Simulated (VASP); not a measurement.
# TlNi2S2 (I4/mmm) in VASP: single point with PBEsol+D3(BJ)

Aim: the single point of TlNi2S2 with PBEsol+D3(BJ).

Everything below comes from runs of VASP 6.6.1. Logs are shortened: lines on timing, memory, paths and dates and some standing lists are left out, and cuts for length are marked.

## Step 1: The cell of the first run

Symmetry: I4/mmm, No. 139, tetragonal system. The conventional cell has a = 3.680 Å, b = 3.680 Å, c = 12.181 Å, α = 90.00°, β = 90.00°, γ = 90.00°. Within 4.3 Å of Tl (site symmetry 4/mmm) lie 10 S at 3.18 to 4.26 Å and 8 Ni at 3.56 Å and 4 Tl at 3.68 Å. Within 2.9 Å of Ni (site symmetry -4m2) lie 4 S at 2.21 Å and 4 Ni at 2.60 Å. S (site symmetry 4mm) has 4 Ni at 2.21 Å within 2.9 Å.

## Step 2: Single point, PBEsol+D3(BJ)

The input, INCAR:

```
SYSTEM = TlNi2S2
PREC     = Accurate       ! precision mode
ENCUT    = 520            ! plane-wave cutoff, eV
EDIFF    = 1E-7           ! SCF threshold, eV
ISMEAR   = 0              ! smearing method
SIGMA    = 0.1            ! smearing width, eV
LREAL    = .FALSE.        ! projectors in reciprocal space
LASPH    = .TRUE.         ! aspherical terms in the spheres
NELM     = 100            ! most SCF steps
ALGO     = Normal         ! electronic algorithm
ISIF     = 2              ! what is computed and relaxed
LWAVE    = .FALSE.        ! write WAVECAR
LCHARG   = .FALSE.        ! write CHGCAR
GGA      = PS             ! functional
IVDW     = 12             ! dispersion correction
NBANDS   = 30             ! bands
```

The input, KPOINTS:

```
Automatic mesh
0
G
  14 14 14
  0 0 0
```

The input, POSCAR:

```
TlNi2S2
1.0
   -1.8399279581      1.8399279581      6.0905122377
    1.8399279581     -1.8399279581      6.0905122377
    1.8399279581      1.8399279581     -6.0905122377
Tl Ni S
1 2 2
Direct
    0.0000000000      0.0000000000      0.0000000000
    0.7500000000      0.2500000000      0.5000000000
    0.2500000000      0.7500000000      0.5000000000
    0.3500352302      0.3500352302      0.0000000000
    0.6499647698      0.6499647698      0.0000000000
```

Potentials or basis: VASP PAW PBE potentials, release 64 (Tl_d, Ni, S).

Started as:

```bash
cat potpaw_PBE.64/Tl_d/POTCAR potpaw_PBE.64/Ni/POTCAR potpaw_PBE.64/S/POTCAR > POTCAR
mpirun -np 1 vasp_std > vasp.out
```

OUTCAR:

```text
SYSTEM = TlNi2S2
   PREC = Accurate
   ENCUT = 520
   EDIFF = 1E-7
   ISMEAR = 0
   LREAL = .FALSE.
   LASPH = .TRUE.
   NELM = 100
   ISIF = 2
   GGA = PS
   IVDW = 12
 IVDW          = 12

 ion  position               nearest neighbor table
   1  0.000  0.000  0.000-   5 3.18   5 3.18   5 3.18   4 3.18   5 3.18   4 3.18   4 3.18   4 3.18
                             2 3.56   3 3.56   2 3.56   3 3.56   2 3.56   2 3.56   3 3.56   3 3.56
   2  0.750  0.250  0.500-   5 2.21   4 2.21   4 2.21   5 2.21   3 2.60   3 2.60   3 2.60   3 2.60
                             1 3.56   1 3.56   1 3.56   1 3.56
   3  0.250  0.750  0.500-   5 2.21   4 2.21   4 2.21   5 2.21   2 2.60   2 2.60   2 2.60   2 2.60
                             1 3.56   1 3.56   1 3.56   1 3.56
   4  0.350  0.350  0.000-   2 2.21   3 2.21   3 2.21   2 2.21   1 3.18   1 3.18   1 3.18   1 3.18

   5  0.650  0.650  0.000-   2 2.21   3 2.21   3 2.21   2 2.21   1 3.18   1 3.18   1 3.18   1 3.18

  LATTYP: Found a body centered tetragonal cell.
 ALAT       =     3.6798559162
 C/A-ratio  =     3.3101906033

  Lattice vectors:

 A1 = (  -1.8399279581,   1.8399279581,   6.0905122377)
 A2 = (   1.8399279581,  -1.8399279581,   6.0905122377)
 A3 = (   1.8399279581,   1.8399279581,  -6.0905122377)

Analysis of symmetry for initial positions (statically):
=====================================================================
 Subroutine PRICEL returns:
 Original cell was already a primitive cell.

 Routine SETGRP: Setting up the symmetry group for a
 body centered tetragonal supercell.

 Subroutine GETGRP returns: Found 16 space group operations
 (whereof 16 operations were pure point group operations)
 out of a pool of 16 trial point group operations.

The static configuration has the point symmetry D_4h.

Analysis of symmetry for dynamics (positions and initial velocities):
=====================================================================
 Subroutine PRICEL returns:
 Original cell was already a primitive cell.

 Routine SETGRP: Setting up the symmetry group for a
 body centered tetragonal supercell.

 Subroutine GETGRP returns: Found 16 space group operations
 (whereof 16 operations were pure point group operations)
 out of a pool of 16 trial point group operations.

The dynamic configuration has the point symmetry D_4h.

 Subroutine INISYM returns: Found 16 space group operations
 (whereof 16 operations are pure point group operations),
 and found     1 'primitive' translations

----------------------------------------------------------------------------------------

                                     Primitive cell

  volume of cell :      82.4737

  direct lattice vectors                    reciprocal lattice vectors
    -1.839927958  1.839927958  6.090512238     0.000000000  0.271749770  0.082094901
     1.839927958 -1.839927958  6.090512238     0.271749770  0.000000000  0.082094901
     1.839927958  1.839927958 -6.090512238     0.271749770  0.271749770  0.000000000

  length of vectors
     6.623066442  6.623066442  6.623066442     0.283879394  0.283879394  0.384312211

  position of ions in fractional coordinates (direct lattice)
     0.000000000  0.000000000  0.000000000
     0.750000000  0.250000000  0.500000000
     0.250000000  0.750000000  0.500000000
     0.350035230  0.350035230  0.000000000
     0.649964770  0.649964770  0.000000000

  ion indices of the primitive-cell ions
   primitive index   ion index
                 1           1
                 2           2
                 3           3
                 4           4
                 5           5

----------------------------------------------------------------------------------------

 KPOINTS: Automatic mesh

Automatic generation of k-mesh.
 Grid dimensions read from file:
 generate k-points for:   14   14   14

 Generating k-lattice:

  Cartesian coordinates                     Fractional coordinates (reciprocal lattice)
     0.000000000  0.019410698  0.005863922     0.071428571  0.000000000  0.000000000
     0.019410698  0.000000000  0.005863922     0.000000000  0.071428571  0.000000000
     0.019410698  0.019410698  0.000000000     0.000000000  0.000000000  0.071428571

  Length of vectors
     0.020277100  0.020277100  0.027450872

  Shift w.r.t. Gamma in fractional coordinates (k-lattice)
     0.000000000  0.000000000  0.000000000

 Subroutine IBZKPT returns following result:
 ===========================================

 Found    244 irreducible k-points:

 Following reciprocal coordinates:
            Coordinates               Weight
  0.000000  0.000000  0.000000      1.000000
  0.071429  0.000000 -0.000000      8.000000
  0.142857  0.000000 -0.000000      8.000000
  0.214286  0.000000 -0.000000      8.000000
  0.285714  0.000000 -0.000000      8.000000
  0.357143  0.000000 -0.000000      8.000000
[... 16 lines left out ...]
  0.214286  0.142857 -0.000000     16.000000
  0.285714  0.142857 -0.000000     16.000000
 [... further k-points ...]
   k-points           NKPTS =    244   k-points in BZ     NKDIM =    244   number of bands    NBANDS=     30
   number of dos      NEDOS =    301   number of ions     NIONS =      5
   total plane-waves  NPLWV = 125000
   dimension x,y,z NGX =    50 NGY =   50 NGZ =   50
   dimension x,y,z NGXF=   100 NGYF=  100 NGZF=  100
   ions per type =               1   2   2
   NGX,Y,Z   is equivalent  to a cutoff of  12.55, 12.55, 12.55 a.u.
   NGXF,Y,Z  is equivalent  to a cutoff of  25.10, 25.10, 25.10 a.u.
 SYSTEM =  TlNi2S2
   PREC   = accura    normal or accurate (medium, high low for compatibility)
   ISTART =      0    job   : 0-new  1-cont  2-samecut
   ICHARG =      2    charge: 1-file 2-atom 10-const
   ISPIN  =      1    spin polarized calculation?
   LNONCOLLINEAR =      F non collinear calculations
   LSORBIT =      F    spin-orbit coupling
   LASPH  =      T    aspherical Exc in radial PAW
   ENCUT  =  520.0 eV  38.22 Ry    6.18 a.u.  12.31 12.31 12.31*2*pi/ulx,y,z
   NELM   =    100;   NELMIN=  2; NELMDL= -5     # of ELM steps
   EDIFF  = 0.1E-06   stopping-criterion for ELM
   LREAL  =      F    real-space projection
   EDIFFG = 0.1E-05   stopping-criterion for IOM
   NSW    =      0    number of steps for IOM
   IBRION =     -1    ionic relax: 0-MD 1-quasi-New 2-CG
   NFREE  =      0    steps in history (QN), initial steepest desc. (CG)
   ISIF   =      2    stress and relaxation
   ISYM   =      2    0-nonsym 1-usesym 2-fastsym
   POTIM  = 0.5000    time-step for ionic-motion
   TEBEG  =    0.0;   TEEND  =   0.0 temperature during run
   PSTRESS=    0.0 pullay stress
   NELECT =      45.0000    total number of electrons
   NUPDOWN=      -1.0000    fix difference up-down
   EMIN   =  10.00;   EMAX   =-10.00  energy-range for DOS
   EFERMI =   0.00;   METHOD = LEGACY
   ISMEAR =     0;   SIGMA  =   0.10  broadening in eV -4-tet -1-fermi 0-gaus
   EFERMI_NEDOS =   21; number of points for ismear=-14 and -15
   IALGO  =     38    algorithm
   IMIX   =      4    mixing-type and parameters
     AMIX     =   0.40;   BMIX     =  1.00
     AMIX_MAG =   1.60;   BMIX_MAG =  1.00
  volume/ion in A,a.u.               =      16.49       111.31
  Fermi-wavevector in a.u.,A,eV,Ry     =   1.337747  2.527974 24.348523  1.789566
  Thomas-Fermi vector in A             =   2.466271
   LORBIT       =      0    0 simple, 1 ext, 2 COOP (PROOUT), +10 PAW based schemes
   GGA     = PS    functional components
   LHFCALC =     F    Hartree Fock is set to
   AEXX    =    0.0000 exact exchange contribution
   IVDW    =    12    specifies the selected vdW correction
   LEPSILON=     F    determine dielectric tensor
   LRPA    =     F    only Hartree local field effects (RPA)
 non-spin polarized calculation
 Gauss-broadening in eV      SIGMA  =   0.10
  energy-cutoff  :      520.00
  volume of cell :       82.47
 maximum number of plane-waves:      2243
 NGX is ok and might be reduce to    50
   NGX = 25   NGY = 25   NGZ = 25

 number of electron      45.0000003 magnetization

 Free energy of the ion-electron system (eV)
  ---------------------------------------------------
  ext. energy  EPLUGINS =         0.00000000
  ---------------------------------------------------
  free energy    TOTEN  =       -25.51393895 eV

  energy without entropy =      -25.49377098  energy(sigma->0) =      -25.50385497

 E-fermi :   7.7897     XC(G=0): -11.3349

 val. band max:        7.7879039153   @ k =   0.3571   0.1429   0.0714
 cond. band min:       7.7934363721   @ k =  -0.2857   0.2857   0.0000
 fundamental gap:      0.0055324567
 Fermi energy:         7.7896796373

 k-point     1 :       0.0000    0.0000    0.0000
  band No.  band energies     occupation
      1      -7.5485      2.00000
      2      -6.1045      2.00000
      3      -3.6280      2.00000
      4      -3.5222      2.00000
      5      -3.3676      2.00000
      6      -3.3676      2.00000
[... 22 lines left out ...]
     29      13.6417      0.00000
     30      13.6417      0.00000

 k-point     2 :       0.0714    0.0000   -0.0000
  band No.  band energies     occupation
      1      -7.5131      2.00000
      2      -6.1064      2.00000
      3      -3.6186      2.00000
      4      -3.5144      2.00000
      5      -3.3661      2.00000
      6      -3.3660      2.00000
[... 22 lines left out ...]
     29      13.5852      0.00000
     30      14.1636      0.00000

 k-point     3 :       0.1429    0.0000   -0.0000
  band No.  band energies     occupation
      1      -7.4102      2.00000
      2      -6.1129      2.00000
      3      -3.5965      2.00000
      4      -3.4893      2.00000
      5      -3.3617      2.00000
      6      -3.3612      2.00000
[... 22 lines left out ...]
     29      13.5132      0.00000
     30      14.3192      0.00000

 k-point     4 :       0.2143    0.0000   -0.0000
  band No.  band energies     occupation
      1      -7.2490      2.00000
      2      -6.1269      2.00000
      3      -3.5741      2.00000
      4      -3.4466      2.00000
      5      -3.3554      2.00000
      6      -3.3543      2.00000
[... 22 lines left out ...]
     29      13.8967      0.00000
     30      14.1257      0.00000

 k-point     5 :       0.2857    0.0000   -0.0000
  band No.  band energies     occupation
      1      -7.0456      2.00000
      2      -6.1543      2.00000
      3      -3.5569      2.00000
      4      -3.3978      2.00000
      5      -3.3588      2.00000
      6      -3.3484      2.00000
[... 22 lines left out ...]
     29      14.1141      0.00000
     30      14.3563      0.00000
[... 526 lines left out ...]
     29      13.8568      0.00000
     30      14.3136      0.00000

 k-point    22 :       0.1429    0.1429   -0.0000
  band No.  band energies     occupation
      1      -7.2656      2.00000
      2      -6.1264      2.00000
      3      -3.5514      2.00000
      4      -3.4713      2.00000
      5      -3.3984      2.00000
      6      -3.3337      2.00000
[... 22 lines left out ...]
     29      13.7069      0.00000
     30      14.1956      0.00000

 k-point    23 :       0.2143    0.1429   -0.0000
  band No.  band energies     occupation
      1      -7.1086      2.00000
      2      -6.1294      2.00000
      3      -3.5182      2.00000
      4      -3.4422      2.00000
      5      -3.4088      2.00000
      6      -3.3508      2.00000
[... 22 lines left out ...]
     29      13.7962      0.00000
     30      14.5155      0.00000

 k-point    24 :       0.2857    0.1429   -0.0000
  band No.  band energies     occupation
      1      -6.9148      2.00000
      2      -6.1402      2.00000
      3      -3.4978      2.00000
      4      -3.4166      2.00000
      5      -3.3996      2.00000
      6      -3.3651      2.00000
[... 22 lines left out ...]
     29      14.1258      0.00000
     30      14.5685      0.00000

 [... further k-points ...]

------------------------ aborting loop because EDIFF is reached ----------------------------------------

 Edisp (eV)   -1.76194

 E8    (eV) :    -1.1527

  FORCE on cell =-STRESS in cart. coord.  units (eV):
  Direction    XX          YY          ZZ          XY          YZ          ZX
  --------------------------------------------------------------------------------------
  -------------------------------------------------------------------------------------
  Total       0.05357     0.05357     0.01405     0.00000    -0.00000     0.00000
  in kB       1.04061     1.04061     0.27286     0.00000    -0.00000     0.00000
  external pressure =        0.78 kB  Pullay stress =        0.00 kB

 VOLUME and BASIS-vectors are now :
 -----------------------------------------------------------------------------
  energy-cutoff  :      520.00
  volume of cell :       82.47
      direct lattice vectors                 reciprocal lattice vectors
    -1.839927958  1.839927958  6.090512238     0.000000000  0.271749770  0.082094901
     1.839927958 -1.839927958  6.090512238     0.271749770  0.000000000  0.082094901
     1.839927958  1.839927958 -6.090512238     0.271749770  0.271749770  0.000000000

 POSITION                                       TOTAL-FORCE (eV/Angst)
 -----------------------------------------------------------------------------------
      0.00000      0.00000      0.00000        -0.000000     -0.000000      0.000000
      0.00000      1.83993      3.04526        -0.000000     -0.000000      0.000000
      1.83993      0.00000      3.04526        -0.000000     -0.000000      0.000000
      0.00000      0.00000      4.26379         0.000000      0.000000      0.021552
      0.00000      0.00000      7.91724        -0.000000     -0.000000     -0.021552
 -----------------------------------------------------------------------------------
    total drift:                               -0.000000      0.000000     -0.000000

  FREE ENERGIE OF THE ION-ELECTRON SYSTEM (eV)
  ---------------------------------------------------
  free  energy   TOTEN  =       -27.2758760263 eV

  energy  without entropy=      -27.2557080490  energy(sigma->0) =      -27.26579204
```

Run time: 26 min. Hardware: 1 thread of Intel Xeon Platinum 8259CL at 2.50GHz (Skylake/Cascade Lake), shared host; peak memory 0.78 GiB.

What came out:

* Free energy: -27.2759 eV
* Pressure: 0.1 GPa
* Largest force: 0.022 eV/Å
* Band gap on the k mesh: zero (an odd number of electrons rules out a gap without spin polarisation)
* Dispersion energy per atom: -0.352 eV

Forces on the atoms (eV/Å):
```
Tl   0.000  0.000  0.000
Ni   0.000  0.000  0.000
Ni   0.000  0.000  0.000
S    0.000  0.000  0.022
S    0.000  0.000 -0.022
```

Caveat: the PAW data sets were made with another functional, which shifts forces and pressure a little; spin-orbit coupling is left out, which moves the levels of the heavy elements; the run has no spin polarisation.
